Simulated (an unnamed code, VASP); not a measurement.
## Cross-check of Li15Ta16O48 (Li vacancy hop in LiTaO3) between VASP and the unnamed code

Aim: how closely do two programs agree when they are given the same cell, functional and k mesh? The unnamed-code run is a path of several images between two structures; VASP solves one of them, and the two are compared there.

Program: the unnamed code. Level of theory: plane waves, with VASP 6.6.1 beside it; PBE. Results are calculated unless marked as measured.

## 1. The structure

The cell holds 79 atoms: 15 Li, 16 Ta and 48 O. Its edges and angles: a = 11.049 Å, b = 11.049 Å, c = 11.049 Å, α = 56.1°, β = 56.1°, γ = 56.1°. It derives from LiTaO3 (LiTaO3 (R3c)). Nearest the centre at fractional (0.610, 0.610, 0.610): Li3 at 1.73 Å, O68 at 2.15 Å, O63 at 2.15 Å, O54 at 2.26 Å, O52 at 2.27 Å, O71 at 2.42 Å, O67 at 2.50 Å, Ta29 at 3.04 Å. The cell carries charge −1.0.

## 2. The unnamed code: path of images, PBE

The unnamed code runs on its default PAW (the set named soft_2) files.

With cell and atoms fixed, the geometry can't cause a difference; cores, projectors, grids and the points listed under the comparison can.

The input, input.yaml:

```yaml
crystal:
  lattice:
    - [5.19154988, 2.99734268, 9.28150886]
    - [-5.19154988, 2.99734268, 9.28150886]
    - [0.0, -5.99468547, 9.28150882]
  atoms:
    - { symbol: Li, position: [0.358652192, 0.358645127, 0.358511825] }
    - { symbol: Li, position: [0.108434412, 0.108600243, 0.108345378] }
    - { symbol: Ta, position: [0.500578997, 0.500586951, 0.500473722] }
    - { symbol: Ta, position: [0.250058709, 0.250016178, 0.24997586] }
    - { symbol: O, position: [0.13846202, 0.318559274, 0.440664988] }
    - { symbol: O, position: [0.318478373, 0.440924658, 0.138359187] }
    - { symbol: O, position: [0.440808595, 0.138605076, 0.318370895] }
    - { symbol: O, position: [0.190710056, 0.069367638, 0.387046325] }
    - { symbol: O, position: [0.387288095, 0.190741077, 0.069195499] }
    - { symbol: O, position: [0.069415927, 0.387325656, 0.190522516] }
    - { symbol: Li, position: [0.35603328, 0.357515131, 0.859352563] }
    - { symbol: Li, position: [0.106429669, 0.107920668, 0.610929978] }
    - { symbol: Ta, position: [0.498948911, 0.501222353, 0.998524578] }
    - { symbol: Ta, position: [0.250485987, 0.249563449, 0.749345967] }
    - { symbol: O, position: [0.137824324, 0.31977837, 0.940803139] }
    - { symbol: O, position: [0.319152496, 0.440307981, 0.636486155] }
    - { symbol: O, position: [0.441168672, 0.136380898, 0.819242241] }
    - { symbol: O, position: [0.191485086, 0.068904771, 0.887116696] }
    - { symbol: O, position: [0.387328773, 0.191377497, 0.568517144] }
    - { symbol: O, position: [0.069429364, 0.388104442, 0.691082485] }
    - { symbol: Li, position: [0.357571429, 0.859338521, 0.355962568] }
    - { symbol: Li, position: [0.107993432, 0.610896454, 0.106387625] }
    - { symbol: Ta, position: [0.501202482, 0.99860552, 0.498883015] }
    - { symbol: Ta, position: [0.249492717, 0.749378061, 0.250454621] }
    - { symbol: O, position: [0.136304434, 0.819399896, 0.441043359] }
    - { symbol: O, position: [0.319652117, 0.941066199, 0.137630732] }
    - { symbol: O, position: [0.440229347, 0.636815903, 0.318988826] }
    - { symbol: O, position: [0.191367983, 0.568581643, 0.387227641] }
    - { symbol: O, position: [0.388028633, 0.691295854, 0.069294437] }
    - { symbol: O, position: [0.068883633, 0.887283449, 0.191390218] }
    - { symbol: Li, position: [0.357032103, 0.857574262, 0.859476235] }
    - { symbol: Li, position: [0.110259026, 0.607175131, 0.608573079] }
    - { symbol: Ta, position: [0.50165909, 0.999207795, 0.99940752] }
    - { symbol: Ta, position: [0.255687247, 0.747774402, 0.745447475] }
    - { symbol: O, position: [0.135331671, 0.819803917, 0.940384931] }
    - { symbol: O, position: [0.319599509, 0.940694343, 0.635641051] }
    - { symbol: O, position: [0.430373106, 0.641093264, 0.827461623] }
    - { symbol: O, position: [0.191465477, 0.569348836, 0.885198017] }
    - { symbol: O, position: [0.381580221, 0.693305099, 0.56466135] }
    - { symbol: O, position: [0.06910161, 0.888551998, 0.690793223] }
    - { symbol: Li, position: [0.859426212, 0.356151428, 0.357403536] }
    - { symbol: Li, position: [0.610880779, 0.106577688, 0.107768521] }
    - { symbol: Ta, position: [0.998482512, 0.498978954, 0.501143523] }
    - { symbol: Ta, position: [0.74949979, 0.250494973, 0.249408262] }
    - { symbol: O, position: [0.636670017, 0.319236077, 0.440074266] }
    - { symbol: O, position: [0.819407498, 0.441245107, 0.136183482] }
    - { symbol: O, position: [0.940913896, 0.137892978, 0.319629255] }
    - { symbol: O, position: [0.691189904, 0.069509265, 0.387882518] }
    - { symbol: O, position: [0.887279094, 0.19157074, 0.0687651] }
    - { symbol: O, position: [0.568642464, 0.387476136, 0.19115509] }
    - { symbol: Li, position: [0.859541908, 0.356902241, 0.857359979] }
    - { symbol: Li, position: [0.60865775, 0.110386915, 0.607168709] }
    - { symbol: Ta, position: [0.999416272, 0.501826994, 0.999118815] }
    - { symbol: Ta, position: [0.745559511, 0.255520779, 0.747676512] }
    - { symbol: O, position: [0.635735795, 0.319770999, 0.940408063] }
    - { symbol: O, position: [0.827537089, 0.430490705, 0.64085662] }
    - { symbol: O, position: [0.940348516, 0.135534699, 0.819738339] }
    - { symbol: O, position: [0.69100766, 0.069123914, 0.888283204] }
    - { symbol: O, position: [0.885425529, 0.191536343, 0.569108801] }
    - { symbol: O, position: [0.564797391, 0.381643181, 0.69308716] }
    - { symbol: Li, position: [0.857459219, 0.85968649, 0.35672989] }
    - { symbol: Li, position: [0.607157045, 0.608677999, 0.110268896] }
    - { symbol: Ta, position: [0.999261137, 0.999404264, 0.501667363] }
    - { symbol: Ta, position: [0.747787604, 0.745691206, 0.255419894] }
    - { symbol: O, position: [0.640843584, 0.827611482, 0.430370744] }
    - { symbol: O, position: [0.819717108, 0.940525521, 0.135421698] }
    - { symbol: O, position: [0.940514443, 0.635875291, 0.319563462] }
    - { symbol: O, position: [0.693229978, 0.564927893, 0.381404107] }
    - { symbol: O, position: [0.888445985, 0.691033198, 0.068933351] }
    - { symbol: O, position: [0.569283288, 0.885494193, 0.191245694] }
    - { symbol: Li, position: [0.861830442, 0.861822513, 0.861628019] }
    - { symbol: Ta, position: [0.999087994, 0.999031659, 0.998922684] }
    - { symbol: Ta, position: [0.749460349, 0.749449661, 0.749321032] }
    - { symbol: O, position: [0.637158928, 0.818369893, 0.940648149] }
    - { symbol: O, position: [0.818304078, 0.940869715, 0.637048488] }
    - { symbol: O, position: [0.940817541, 0.637215055, 0.81816329] }
    - { symbol: O, position: [0.690772912, 0.568688661, 0.887120895] }
    - { symbol: O, position: [0.887309865, 0.690839033, 0.568447555] }
    - { symbol: O, position: [0.56861966, 0.887351535, 0.690618433] }
total_charge: -1
basis:
  ecutwfc: 420
  xc_grid: 2
hamiltonian:
  xc: pbe
kpoints:
  mp_grid: { grid: [1, 1, 1], shift: [0.25, 0.25, 0.25] }
scf:
  occupations: { method: fermi_dirac, width: 0.01 }
  max_iter: 120
output:
  forces: true
neb:
  images: 3
  f_tol: 0.04
  climbing: true
  initial_path: idpp
  max_iterations: 45
  order_check: false
  final_atoms:
    - { symbol: Li, position: [0.358635154, 0.356682175, 0.360057836] }
    - { symbol: Li, position: [0.107490858, 0.10561276, 0.109372406] }
    - { symbol: Ta, position: [0.495593046, 0.49725722, 0.505340462] }
    - { symbol: Ta, position: [0.251194734, 0.248563291, 0.24830422] }
    - { symbol: O, position: [0.137443544, 0.318184998, 0.441082249] }
    - { symbol: O, position: [0.318491801, 0.440460024, 0.136973758] }
    - { symbol: O, position: [0.441126034, 0.137651651, 0.319256313] }
    - { symbol: O, position: [0.190903609, 0.068018304, 0.388288718] }
    - { symbol: O, position: [0.391017899, 0.179883001, 0.077422081] }
    - { symbol: O, position: [0.069541007, 0.385291213, 0.190468716] }
    - { symbol: Li, position: [0.609639575, 0.606945297, 0.606611781] }
    - { symbol: Li, position: [0.108607477, 0.108090883, 0.608418943] }
    - { symbol: Ta, position: [0.49941985, 0.498915089, 0.999210601] }
    - { symbol: Ta, position: [0.250535749, 0.250047178, 0.750378989] }
    - { symbol: O, position: [0.131558352, 0.314295388, 0.943095474] }
    - { symbol: O, position: [0.314815734, 0.442780421, 0.631400915] }
    - { symbol: O, position: [0.443292465, 0.131069543, 0.814599025] }
    - { symbol: O, position: [0.190245519, 0.068671454, 0.886436078] }
    - { symbol: O, position: [0.386648325, 0.189797048, 0.568938195] }
    - { symbol: O, position: [0.069204628, 0.386188496, 0.690004397] }
    - { symbol: Li, position: [0.361204142, 0.857414061, 0.356293865] }
    - { symbol: Li, position: [0.106742133, 0.609116866, 0.107206098] }
    - { symbol: Ta, position: [0.499405708, 0.999130061, 0.500241791] }
    - { symbol: Ta, position: [0.251727592, 0.748950962, 0.249098974] }
    - { symbol: O, position: [0.137131416, 0.818898671, 0.440522553] }
    - { symbol: O, position: [0.319253763, 0.941001737, 0.135206513] }
    - { symbol: O, position: [0.440894054, 0.638048691, 0.318870523] }
    - { symbol: O, position: [0.191229187, 0.568917123, 0.386074641] }
    - { symbol: O, position: [0.387243848, 0.690266827, 0.068146242] }
    - { symbol: O, position: [0.069720415, 0.887357911, 0.190697387] }
    - { symbol: Li, position: [0.357117951, 0.859771387, 0.858501853] }
    - { symbol: Li, position: [0.106092568, 0.609022314, 0.607233941] }
    - { symbol: Ta, position: [0.497778674, 1.005014576, 0.995384163] }
    - { symbol: Ta, position: [0.249044579, 0.74804901, 0.750959757] }
    - { symbol: O, position: [0.138094909, 0.819012497, 0.940895851] }
    - { symbol: O, position: [0.318681194, 0.940805187, 0.637218069] }
    - { symbol: O, position: [0.440891151, 0.636742184, 0.818314653] }
    - { symbol: O, position: [0.180352726, 0.577167824, 0.890763496] }
    - { symbol: O, position: [0.385753897, 0.690232224, 0.569307434] }
    - { symbol: O, position: [0.068484233, 0.888123967, 0.690641453] }
    - { symbol: Li, position: [0.856511883, 0.360762959, 0.357613472] }
    - { symbol: Li, position: [0.607445026, 0.106392124, 0.109393111] }
    - { symbol: Ta, position: [1.000460564, 0.49896244, 0.499358697] }
    - { symbol: Ta, position: [0.749335036, 0.251242589, 0.249176878] }
    - { symbol: O, position: [0.635421418, 0.318819337, 0.441241354] }
    - { symbol: O, position: [0.819020373, 0.440468965, 0.138266639] }
    - { symbol: O, position: [0.940709928, 0.136700146, 0.319123235] }
    - { symbol: O, position: [0.690902917, 0.069267191, 0.387626612] }
    - { symbol: O, position: [0.886272996, 0.190737839, 0.069184602] }
    - { symbol: O, position: [0.568321551, 0.38679342, 0.190543854] }
    - { symbol: Li, position: [0.860283774, 0.358180215, 0.856853453] }
    - { symbol: Li, position: [0.60947519, 0.107028299, 0.605832261] }
    - { symbol: Ta, position: [1.005498454, 0.495133962, 0.997528998] }
    - { symbol: Ta, position: [0.748579965, 0.250711134, 0.748775225] }
    - { symbol: O, position: [0.637194696, 0.318031316, 0.940708379] }
    - { symbol: O, position: [0.819498287, 0.440657074, 0.637924758] }
    - { symbol: O, position: [0.941272393, 0.136948395, 0.818482314] }
    - { symbol: O, position: [0.690663011, 0.06910972, 0.885496262] }
    - { symbol: O, position: [0.888526178, 0.19048664, 0.568210155] }
    - { symbol: O, position: [0.577623872, 0.390574959, 0.680149058] }
    - { symbol: Li, position: [0.858357717, 0.857859975, 0.358113339] }
    - { symbol: Li, position: [0.611368796, 0.610903464, 0.111176126] }
    - { symbol: Ta, position: [1.000036253, 0.999599027, 0.499860508] }
    - { symbol: Ta, position: [0.748998398, 0.748566664, 0.24881906] }
    - { symbol: O, position: [0.637249351, 0.818467015, 0.441243341] }
    - { symbol: O, position: [0.818899762, 0.941000209, 0.137057995] }
    - { symbol: O, position: [0.941465005, 0.636779734, 0.318712544] }
    - { symbol: O, position: [0.690375688, 0.569360922, 0.385287605] }
    - { symbol: O, position: [0.885524497, 0.68989318, 0.069625269] }
    - { symbol: O, position: [0.569794523, 0.88505852, 0.190188917] }
    - { symbol: Li, position: [0.857975626, 0.856058508, 0.860952752] }
    - { symbol: Ta, position: [0.999601566, 0.999917354, 0.999253008] }
    - { symbol: Ta, position: [0.749407222, 0.748858906, 0.751475546] }
    - { symbol: O, position: [0.638483985, 0.81856521, 0.940713528] }
    - { symbol: O, position: [0.81933562, 0.940282093, 0.63697037] }
    - { symbol: O, position: [0.941409961, 0.634949989, 0.819088863] }
    - { symbol: O, position: [0.690749485, 0.567879782, 0.886967311] }
    - { symbol: O, position: [0.887865803, 0.69041271, 0.569516386] }
    - { symbol: O, position: [0.569383425, 0.88584385, 0.690980411] }
```

Run with:

```sh
dft run input.yaml --threads 4 --pin off --max-ram 7536MiB --backend cpu --events-out ev --progress --plain --runs-dir out
```

Numbers of over 12 decimals in the logs are rounded to 6 here.

Output:

```text
Warning: neb: disabling space-group detection — the band's intermediate images generally break the endpoint symmetry, so the full k-mesh is solved, and no spatial operation symmetrises the density, except that a semilocal band can use its path's symmetry ahead of convergence
Engine: dft, aarch64-unknown-linux-gnu
Pseudopotentials: kind: paw
Pseudopotential: Li, paw, valence charge 3, recommended cutoff 420 eV (normal), Li.paw
Pseudopotential: Ta, paw, valence charge 13, recommended cutoff 420 eV (normal), Ta.paw
Pseudopotential: O, paw, valence charge 6, recommended cutoff 420 eV (normal), O.paw
Functional definition: PBE
  parameter kappa = 0.804
  parameter beta = 0.066725
  exchange = pbe_x(kappa = kappa, mu = beta*pi^2/3)
  correlation = pbe_c(beta = beta)
parallel-image band execution: 3 concurrent image workers
NEB image 0
Crystal: 79 atoms, lattice volume = 866.569 Å³
Basis set: ecut = 420 eV, 16993 PW (Γ), exchange–correlation on 150×150×150 points (8 copies of the dense FFT grid, shifted against one another)
Bands: 350, of which v1, the nominal top of the filled ones, is band 271 counted from 1 (270 counted from 0)
Symmetry: 1 space group operations
k-points: 1
Non-local potential: Li, projectors of the file, l = 0: 3, l = 1: 2, l = 2: 1
Non-local potential: Ta, projectors of the file, l = 0: 3, l = 1: 2, l = 2: 2, l = 3: 1
Non-local potential: O, projectors of the file, l = 0: 2, l = 1: 2, l = 2: 1
PAW form: soft (Blöchl's): semilocal exchange-correlation on the pseudo side does not see the compensation charge
PAW one-centre angular grid: Li, 110 points (default); XC on 64 Gauss nodes
PAW one-centre angular grid: Ta, 590 points (default); XC on 64 Gauss nodes
PAW one-centre angular grid: O, 110 points (default); XC on 64 Gauss nodes
Initial density: superposition of atomic densities (neutral atoms scaled as one to the charged cell's electrons: chi_scale 0, normalization atom), corrected by the library's trained network
Initial wavefunctions: pseudopotential atomic-orbital guess
Functional: x = pbe(κ = 0.804, μ = 0.219515), c = pbe(β = 0.066725)
SCF iter   1: F=—  HF=-189309.089313 eV  |F-HF|=—  |Δ(HF+E_count)|=         —  Δρ=3.19e-3  dr2=5.43e-2  ethr=1.77e-3  ⟨swp⟩=6.0  Hψ=1334  notcnv=0  defer=56
preconditioner: auto → Resta (q_TF=auto, 2.523 Å⁻¹)  ε∞=5.0  [insulator: Δε(μ)=3.932 eV  Ē_g=12.316 eV  σ=0.010 eV  W_gap=1.00  n_scr=234 (ndim 8)  ℏωp=24.7 eV  f_vac=0.027  D(μ)=0.00/eV (n_scr^D=0)  ε∞_Penn≈5.0]
SCF iter   2: F=—  HF=-189309.083399 eV  |F-HF|=—  |Δ(HF+E_count)|=   5.91e-3  Δρ=1.18e-3  dr2=9.69e-3  ethr=1.00e-5  ⟨swp⟩=2.0  Hψ=680  notcnv=0  defer=73
SCF iter   3: F=—  HF=-189309.086022 eV  |F-HF|=—  |Δ(HF+E_count)|=   2.62e-3  Δρ=5.97e-4  dr2=2.10e-3  ethr=1.79e-6  ⟨swp⟩=2.0  Hψ=427  notcnv=0  defer=73
SCF iter   4: F=—  HF=-189309.087009 eV  |F-HF|=—  |Δ(HF+E_count)|=   9.87e-4  Δρ=1.08e-4  dr2=8.39e-5  ethr=3.88e-7  ⟨swp⟩=2.0  Hψ=469  notcnv=0  defer=73
SCF iter   5: F=—  HF=-189309.087252 eV  |F-HF|=—  |Δ(HF+E_count)|=   2.43e-4  Δρ=6.37e-5  dr2=3.53e-5  ethr=1.55e-8  ⟨swp⟩=2.0  Hψ=469  notcnv=0  defer=73
SCF iter   6: F=—  HF=-189309.087249 eV  |F-HF|=—  |Δ(HF+E_count)|=   3.23e-6  Δρ=1.83e-5  dr2=3.61e-6  ethr=6.51e-9  ⟨swp⟩=2.0  Hψ=466  notcnv=0  defer=73
SCF iter   7: F=—  HF=-189309.087251 eV  |F-HF|=—  |Δ(HF+E_count)|=   2.23e-6  Δρ=5.23e-6  dr2=3.71e-7  ethr=6.67e-10  ⟨swp⟩=2.0  Hψ=445  notcnv=0  defer=73
SCF iter   8: F=-189309.087252 eV  HF=-189309.087252 eV  |F-HF|=1.91e-8  |Δ(HF+E_count)|=   3.51e-7  Δρ=3.31e-6  dr2=9.24e-8  ethr=1.85e-11  ⟨swp⟩=4.0  Hψ=1029  notcnv=0
SCF 1 converged in 8 iterations: F = -189309.087252 eV  dr2 = 9.24e-8
[...]
NSCF: frozen V_eff on 1 k-points
NEB image 4
[...]
this run last wrote the band of iteration 10 to <dir>
--- NEB band (5 images, 10 band iterations, 244 SCF iterations) ---
  forward barrier  = 1.149095 eV
  backward barrier = 1.149230 eV
  lagrangian_above_aufbau_ev (what the smearing adds, to first order; not taken off the barriers): saddle image -0.000000 eV, end points -0.000000 and -0.000000 eV
  climbing image's point = of an order that was not read
  energies are F+E_penalty+E_count in eV, relative to image 0
  image     s (Å)  Δ vs image 0  max|band force component| (eV/Å)
      0    0.0000      0.000000                                 —
      1    1.2908      0.358815                          1.123e-2
  *   2    2.5817      1.149095                          1.545e-2
      3    3.5030      0.557378                          8.784e-3
      4    4.4244     -0.000135                                 —
  climbing-image geometry (image 2):
  cell:  # Å, volume = 866.5692 Å³
    - [5.19154988, 2.99734268, 9.28150886]
    - [-5.19154988, 2.99734268, 9.28150886]
    - [0.0, -5.99468547, 9.28150882]
  atoms:
    - { symbol: Li, position: [0.354670, 0.354283, 0.363554] }
    - { symbol: Li, position: [0.112168, 0.108104, 0.104427] }
    - { symbol: Ta, position: [0.497415, 0.496483, 0.502012] }
    - { symbol: Ta, position: [0.252015, 0.248505, 0.248082] }
    - { symbol: O, position: [0.139509, 0.318028, 0.439572] }
    - { symbol: O, position: [0.317291, 0.440373, 0.140293] }
    - { symbol: O, position: [0.441479, 0.138510, 0.318363] }
    - { symbol: O, position: [0.193557, 0.066110, 0.386442] }
    - { symbol: O, position: [0.393804, 0.181745, 0.074705] }
    - { symbol: O, position: [0.070494, 0.383709, 0.190303] }
    - { symbol: Li, position: [0.490925, 0.502273, 0.762585] }
    - { symbol: Li, position: [0.111844, 0.113726, 0.602133] }
    - { symbol: Ta, position: [0.496686, 0.502248, 1.007179] }
    - { symbol: Ta, position: [0.251016, 0.249430, 0.749640] }
    - { symbol: O, position: [0.133008, 0.316542, 0.940850] }
    - { symbol: O, position: [0.316321, 0.441502, 0.628581] }
    - { symbol: O, position: [0.443539, 0.130375, 0.815003] }
    - { symbol: O, position: [0.190203, 0.068583, 0.887524] }
    - { symbol: O, position: [0.387248, 0.189078, 0.568796] }
    - { symbol: O, position: [0.069808, 0.386603, 0.688928] }
    - { symbol: Li, position: [0.361112, 0.859373, 0.352205] }
    - { symbol: Li, position: [0.105047, 0.609763, 0.107265] }
    - { symbol: Ta, position: [0.501592, 0.997917, 0.498614] }
    - { symbol: Ta, position: [0.248608, 0.749660, 0.252269] }
    - { symbol: O, position: [0.139550, 0.816724, 0.442020] }
    - { symbol: O, position: [0.319035, 0.942720, 0.135631] }
[...]
- { symbol: Li, position: [0.358456, 0.858356, 0.861032] }
    - { symbol: Li, position: [0.106720, 0.605542, 0.608861] }
    - { symbol: Ta, position: [0.497722, 1.005507, 0.995528] }
    - { symbol: Ta, position: [0.239217, 0.760029, 0.752938] }
[...]
- { symbol: Li, position: [0.858873, 0.361943, 0.353164] }
    - { symbol: Li, position: [0.605028, 0.102648, 0.110611] }
    - { symbol: Ta, position: [0.997390, 0.498440, 0.500525] }
    - { symbol: Ta, position: [0.750249, 0.251415, 0.248479] }
[...]
- { symbol: Li, position: [0.861878, 0.361931, 0.852082] }
    - { symbol: Li, position: [0.607879, 0.108910, 0.604785] }
    - { symbol: Ta, position: [1.007088, 0.497380, 0.995851] }
    - { symbol: Ta, position: [0.759855, 0.240793, 0.745638] }
[...]
- { symbol: Li, position: [0.854498, 0.856332, 0.359323] }
    - { symbol: Li, position: [0.614282, 0.616717, 0.112879] }
    - { symbol: Ta, position: [0.999678, 1.000348, 0.496611] }
    - { symbol: Ta, position: [0.746107, 0.744262, 0.254620] }
[...]
- { symbol: Li, position: [0.854704, 0.852490, 0.865987] }
    - { symbol: Ta, position: [0.995133, 1.001639, 1.004141] }
    - { symbol: Ta, position: [0.749100, 0.748571, 0.750751] }
[...]
- { symbol: O, position: [0.819383, 0.941656, 0.632137] }
    - { symbol: O, position: [0.941681, 0.636930, 0.817908] }
    - { symbol: O, position: [0.691741, 0.567314, 0.887714] }
    - { symbol: O, position: [0.887944, 0.688927, 0.569477] }
    - { symbol: O, position: [0.569282, 0.885484, 0.690144] }
```

The job ended after 18 min (4 threads of Arm Neoverse V1, shared host; peak memory 4.9 GiB).

(Part 1 of 2 ends here.)

[Lines on the potential files, build, host, timing and source positions are cut from VASP's logs without a mark.]

[Logs are printed without paths, hosts, clocks, repeated set-up lines and the standing remarks that a program may print on its own settings, such as how far it seeks lower states.]

[Hosts, paths, dates, database ids (printed as entryN), source tags and the programs' standing remarks are cut or masked in the printed files.]

[VASP runs that did not converge can be left out without a line of their own.]
